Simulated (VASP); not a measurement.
# ZrPt3 (Pm-3m) in VASP: single point with PBEsol

Aim: the single point of ZrPt3 with PBEsol.

All numbers are computed with VASP 6.6.1; they aren't measurements. Logs are shortened: lines on timing, memory, paths and dates and some standing lists are left out, and cuts for length are marked.

**1. The crystal as given**

It takes space group Pm-3m (No. 221, cubic). Conventional cell: a = 3.990 Å, b = 3.990 Å, c = 3.990 Å, α = 90.00°, β = 90.00°, γ = 90.00°. Around Zr (site symmetry m-3m) lie 12 Pt at 2.82 Å. Pt (site symmetry 4/mmm) has 4 Zr at 2.82 Å and 8 Pt at 2.82 Å as nearest neighbours.

**2. Single point, PBEsol**

The input, INCAR:

```
SYSTEM = ZrPt3
ALGO = Normal ; EDIFF = 1E-7
ENCUT = 520 ; GGA = PS
ISIF = 2 ; ISMEAR = -1
LASPH = .TRUE. ; LCHARG = .FALSE.
LREAL = .FALSE. ; LWAVE = .FALSE.
NBANDS = 29 ; NELM = 100
PREC = Accurate ; SIGMA = 0.1
```

The input, KPOINTS:

```
k-points
0
G
  7 7 7
  0 0 0
```

The input, POSCAR:

```
ZrPt3
1.0
    3.9900000000      0.0000000000      0.0000000000
    0.0000000000      3.9900000000      0.0000000000
    0.0000000000      0.0000000000      3.9900000000
Zr Pt
1 3
Direct
    0.0000000000      0.0000000000      0.0000000000
    0.0000000000      0.5000000000      0.5000000000
    0.5000000000      0.0000000000      0.5000000000
    0.5000000000      0.5000000000      0.0000000000
```

Potentials or basis: VASP PAW PBE potentials, release 64 (Zr_sv, Pt).

Started as:

```sh
> cat potpaw_PBE.64/Zr_sv/POTCAR potpaw_PBE.64/Pt/POTCAR > POTCAR
> mpirun -np 1 vasp_std > vasp.out
```

OUTCAR:

```text
SYSTEM = ZrPt3
   EDIFF = 1E-7
   ENCUT = 520
   GGA = PS
   ISIF = 2
   ISMEAR = -1
   LASPH = .TRUE.
   LREAL = .FALSE.
   NELM = 100
   PREC = Accurate

 ion  position               nearest neighbor table
   1  0.000  0.000  0.000-   2 2.82   3 2.82   4 2.82   2 2.82   3 2.82   2 2.82   4 2.82   2 2.82
                             3 2.82   4 2.82   3 2.82   4 2.82
   2  0.000  0.500  0.500-   1 2.82   3 2.82   4 2.82   1 2.82   4 2.82   1 2.82   3 2.82   1 2.82
                             3 2.82   4 2.82   4 2.82   3 2.82
   3  0.500  0.000  0.500-   1 2.82   2 2.82   4 2.82   1 2.82   4 2.82   2 2.82   4 2.82   4 2.82
                             1 2.82   2 2.82   1 2.82   2 2.82
   4  0.500  0.500  0.000-   1 2.82   2 2.82   3 2.82   2 2.82   3 2.82   1 2.82   3 2.82   3 2.82
                             1 2.82   2 2.82   2 2.82   1 2.82

  LATTYP: Found a simple cubic cell.
 ALAT       =     3.9900000000

  Lattice vectors:

 A1 = (   3.9900000000,   0.0000000000,   0.0000000000)
 A2 = (   0.0000000000,   3.9900000000,   0.0000000000)
 A3 = (   0.0000000000,   0.0000000000,   3.9900000000)

Analysis of symmetry for initial positions (statically):
=====================================================================
 Subroutine PRICEL returns:
 Original cell was already a primitive cell.

 Routine SETGRP: Setting up the symmetry group for a
 simple cubic supercell.

 Subroutine GETGRP returns: Found 48 space group operations
 (whereof 48 operations were pure point group operations)
 out of a pool of 48 trial point group operations.

The static configuration has the point symmetry O_h .

Analysis of symmetry for dynamics (positions and initial velocities):
=====================================================================
 Subroutine PRICEL returns:
 Original cell was already a primitive cell.

 Routine SETGRP: Setting up the symmetry group for a
 simple cubic supercell.

 Subroutine GETGRP returns: Found 48 space group operations
 (whereof 48 operations were pure point group operations)
 out of a pool of 48 trial point group operations.

The dynamic configuration has the point symmetry O_h .

 Subroutine INISYM returns: Found 48 space group operations
 (whereof 48 operations are pure point group operations),
 and found     1 'primitive' translations

----------------------------------------------------------------------------------------

                                     Primitive cell

  volume of cell :      63.5212

  direct lattice vectors                    reciprocal lattice vectors
     3.990000000  0.000000000  0.000000000     0.250626566  0.000000000  0.000000000
     0.000000000  3.990000000  0.000000000     0.000000000  0.250626566  0.000000000
     0.000000000  0.000000000  3.990000000     0.000000000  0.000000000  0.250626566

  length of vectors
     3.990000000  3.990000000  3.990000000     0.250626566  0.250626566  0.250626566

  position of ions in fractional coordinates (direct lattice)
     0.000000000  0.000000000  0.000000000
     0.000000000  0.500000000  0.500000000
     0.500000000  0.000000000  0.500000000
     0.500000000  0.500000000  0.000000000

  ion indices of the primitive-cell ions
   primitive index   ion index
                 1           1
                 2           2
                 3           3
                 4           4

----------------------------------------------------------------------------------------

 KPOINTS: k-points

Automatic generation of k-mesh.
 Grid dimensions read from file:
 generate k-points for:    7    7    7

 Generating k-lattice:

  Cartesian coordinates                     Fractional coordinates (reciprocal lattice)
     0.035803795  0.000000000  0.000000000     0.142857143  0.000000000  0.000000000
     0.000000000  0.035803795  0.000000000     0.000000000  0.142857143  0.000000000
     0.000000000  0.000000000  0.035803795     0.000000000  0.000000000  0.142857143

  Length of vectors
     0.035803795  0.035803795  0.035803795

  Shift w.r.t. Gamma in fractional coordinates (k-lattice)
     0.000000000  0.000000000  0.000000000

 Subroutine IBZKPT returns following result:
 ===========================================

 Found     20 irreducible k-points:

 Following reciprocal coordinates:
            Coordinates               Weight
  0.000000  0.000000  0.000000      1.000000
  0.142857  0.000000  0.000000      6.000000
  0.285714  0.000000  0.000000      6.000000
  0.428571  0.000000  0.000000      6.000000
  0.142857  0.142857  0.000000     12.000000
  0.285714  0.142857  0.000000     24.000000
[... 12 lines left out ...]
  0.428571  0.428571  0.285714     24.000000
  0.428571  0.428571  0.428571      8.000000
   k-points           NKPTS =     20   k-points in BZ     NKDIM =     20   number of bands    NBANDS=     29
   number of dos      NEDOS =    301   number of ions     NIONS =      4
   total plane-waves  NPLWV =  27000
   dimension x,y,z NGX =    30 NGY =   30 NGZ =   30
   dimension x,y,z NGXF=    60 NGYF=   60 NGZF=   60
   ions per type =               1   3
   NGX,Y,Z   is equivalent  to a cutoff of  12.50, 12.50, 12.50 a.u.
   NGXF,Y,Z  is equivalent  to a cutoff of  25.00, 25.00, 25.00 a.u.
 SYSTEM =  ZrPt3
   PREC   = accura    normal or accurate (medium, high low for compatibility)
   ISTART =      0    job   : 0-new  1-cont  2-samecut
   ICHARG =      2    charge: 1-file 2-atom 10-const
   ISPIN  =      1    spin polarized calculation?
   LNONCOLLINEAR =      F non collinear calculations
   LSORBIT =      F    spin-orbit coupling
   LASPH  =      T    aspherical Exc in radial PAW
   ENCUT  =  520.0 eV  38.22 Ry    6.18 a.u.   7.42  7.42  7.42*2*pi/ulx,y,z
   NELM   =    100;   NELMIN=  2; NELMDL= -5     # of ELM steps
   EDIFF  = 0.1E-06   stopping-criterion for ELM
   LREAL  =      F    real-space projection
   EDIFFG = 0.1E-05   stopping-criterion for IOM
   NSW    =      0    number of steps for IOM
   IBRION =     -1    ionic relax: 0-MD 1-quasi-New 2-CG
   NFREE  =      0    steps in history (QN), initial steepest desc. (CG)
   ISIF   =      2    stress and relaxation
   ISYM   =      2    0-nonsym 1-usesym 2-fastsym
   POTIM  = 0.5000    time-step for ionic-motion
   TEBEG  =    0.0;   TEEND  =   0.0 temperature during run
   PSTRESS=    0.0 pullay stress
   NELECT =      42.0000    total number of electrons
   NUPDOWN=      -1.0000    fix difference up-down
   EMIN   =  10.00;   EMAX   =-10.00  energy-range for DOS
   EFERMI =   0.00;   METHOD = LEGACY
   ISMEAR =    -1;   SIGMA  =   0.10  broadening in eV -4-tet -1-fermi 0-gaus
   EFERMI_NEDOS =   21; number of points for ismear=-14 and -15
   IALGO  =     38    algorithm
   IMIX   =      4    mixing-type and parameters
     AMIX     =   0.40;   BMIX     =  1.00
     AMIX_MAG =   1.60;   BMIX_MAG =  1.00
  volume/ion in A,a.u.               =      15.88       107.17
  Fermi-wavevector in a.u.,A,eV,Ry     =   1.426215  2.695156 27.675468  2.034090
  Thomas-Fermi vector in A             =   2.546516
   LORBIT       =      0    0 simple, 1 ext, 2 COOP (PROOUT), +10 PAW based schemes
   GGA     = PS    functional components
   LHFCALC =     F    Hartree Fock is set to
   AEXX    =    0.0000 exact exchange contribution
   IVDW    =     0    specifies the selected vdW correction
   LEPSILON=     F    determine dielectric tensor
   LRPA    =     F    only Hartree local field effects (RPA)
 non-spin polarized calculation
  energy-cutoff  :      520.00
  volume of cell :       63.52
 maximum number of plane-waves:      1743
 NGX is ok and might be reduce to    30
   NGX = 15   NGY = 15   NGZ = 15

 number of electron      42.0000007 magnetization

 Free energy of the ion-electron system (eV)
  ---------------------------------------------------
  ext. energy  EPLUGINS =         0.00000000
  ---------------------------------------------------
  free energy    TOTEN  =       -34.19425460 eV

  energy without entropy =      -34.17486098  energy(sigma->0) =      -34.18455779

 E-fermi :  12.1233     XC(G=0): -13.2686

 val. band max:       11.9084733737   @ k =   0.1429   0.1429   0.0000
 cond. band min:      12.1834733409   @ k =   0.1429   0.0000   0.0000
 fundamental gap:      0.2749999671
 Fermi energy:        12.1233124516

 k-point     1 :       0.0000    0.0000    0.0000
  band No.  band energies     occupation
      1     -37.6460      2.00000
      2     -15.7162      2.00000
      3     -15.7162      2.00000
      4     -15.7162      2.00000
      5       2.0321      2.00000
      6       4.6857      2.00000
[... 21 lines left out ...]
     28      16.0036      0.00000
     29      20.9301      0.00000

 k-point     2 :       0.1429    0.0000    0.0000
  band No.  band energies     occupation
      1     -37.6449      2.00000
      2     -15.7368      2.00000
      3     -15.7191      2.00000
      4     -15.7191      2.00000
      5       2.3077      2.00000
      6       4.8323      2.00000
[... 21 lines left out ...]
     28      16.4496      0.00000
     29      19.2510      0.00000

 k-point     3 :       0.2857    0.0000    0.0000
  band No.  band energies     occupation
      1     -37.6424      2.00000
      2     -15.7828      2.00000
      3     -15.7255      2.00000
      4     -15.7255      2.00000
      5       3.0816      2.00000
      6       5.1414      2.00000
[... 21 lines left out ...]
     28      17.9076      0.00000
     29      18.0501      0.00000

 k-point     4 :       0.4286    0.0000    0.0000
  band No.  band energies     occupation
      1     -37.6405      2.00000
      2     -15.8192      2.00000
      3     -15.7306      2.00000
      4     -15.7306      2.00000
      5       4.1107      2.00000
      6       5.2088      2.00000
[... 21 lines left out ...]
     28      19.6177      0.00000
     29      19.6177      0.00000

 k-point     5 :       0.1429    0.1429    0.0000
  band No.  band energies     occupation
      1     -37.6439      2.00000
      2     -15.7446      2.00000
      3     -15.7316      2.00000
      4     -15.7219      2.00000
      5       2.5704      2.00000
      6       5.0211      2.00000
[... 21 lines left out ...]
     28      17.2909      0.00000
     29      19.0717      0.00000
[... 382 lines left out ...]
     28      16.5473      0.00000
     29      19.1083      0.00000

 k-point    18 :       0.4286    0.2857    0.2857
  band No.  band energies     occupation
      1     -37.6381      2.00000
      2     -15.7888      2.00000
      3     -15.7708      2.00000
      4     -15.7536      2.00000
      5       4.6280      2.00000
      6       5.2016      2.00000
[... 21 lines left out ...]
     28      17.0858      0.00000
     29      18.2936      0.00000

 k-point    19 :       0.4286    0.4286    0.2857
  band No.  band energies     occupation
      1     -37.6378      2.00000
      2     -15.7808      2.00000
      3     -15.7751      2.00000
      4     -15.7573      2.00000
      5       4.6899      2.00000
      6       4.9714      2.00000
[... 21 lines left out ...]
     28      16.3534      0.00000
     29      18.8653      0.00000

 k-point    20 :       0.4286    0.4286    0.4286
  band No.  band energies     occupation
      1     -37.6378      2.00000
      2     -15.7716      2.00000
      3     -15.7657      2.00000
      4     -15.7657      2.00000
      5       4.4982      2.00000
      6       4.6334      2.00000
[... 21 lines left out ...]
     28      15.3969      0.00000
     29      19.1069      0.00000

------------------------ aborting loop because EDIFF is reached ----------------------------------------

  FORCE on cell =-STRESS in cart. coord.  units (eV):
  Direction    XX          YY          ZZ          XY          YZ          ZX
  --------------------------------------------------------------------------------------
  -------------------------------------------------------------------------------------
  Total        0.4719208      0.4719208      0.4719208      0.0000000     -0.0000000      0.0000000
  in kB       11.9031255     11.9031255     11.9031255      0.0000000     -0.0000000      0.0000000
  external PRESSURE =      11.9031255 kB  Pullay stress =       0.0000000 kB

 VOLUME and BASIS-vectors are now :
 -----------------------------------------------------------------------------
  energy-cutoff  :      520.00
  volume of cell :       63.52
      direct lattice vectors                 reciprocal lattice vectors
     3.990000000  0.000000000  0.000000000     0.250626566  0.000000000  0.000000000
     0.000000000  3.990000000  0.000000000     0.000000000  0.250626566  0.000000000
     0.000000000  0.000000000  3.990000000     0.000000000  0.000000000  0.250626566

 POSITION                                       TOTAL-FORCE (eV/Angst)
 -----------------------------------------------------------------------------------
      0.00000      0.00000      0.00000         0.000000      0.000000      0.000000
      0.00000      1.99500      1.99500         0.000000      0.000000      0.000000
      1.99500      0.00000      1.99500         0.000000      0.000000      0.000000
      1.99500      1.99500      0.00000         0.000000      0.000000      0.000000
 -----------------------------------------------------------------------------------
    total drift:                                0.000000      0.000000     -0.000000

  FREE ENERGIE OF THE ION-ELECTRON SYSTEM (eV)
  ---------------------------------------------------
  free  energy   TOTEN  =       -34.1942546004 eV

  energy  without entropy=      -34.1748609783  energy(sigma->0) =      -34.18455779
```

Run time: 38 s. Hardware: 1 thread of Intel Xeon Platinum 8259CL at 2.50GHz (Skylake/Cascade Lake), shared host; peak memory 0.18 GiB.

What came out:

```
Free energy            : -34.1943 eV
Pressure               : 1.2 GPa
Band gap on the k mesh : none (metal or under the smearing width)
```

Levels at points of the mesh, in eV from the Fermi level:
```
           k point  band 19  band 20  band 21  band 22  band 23  band 24
(0.00, 0.00, 0.00)    -0.47    -0.47     1.53     1.53     1.53     2.22
```

Caveat: the PAW data sets were made with another functional, which shifts forces and pressure a little.
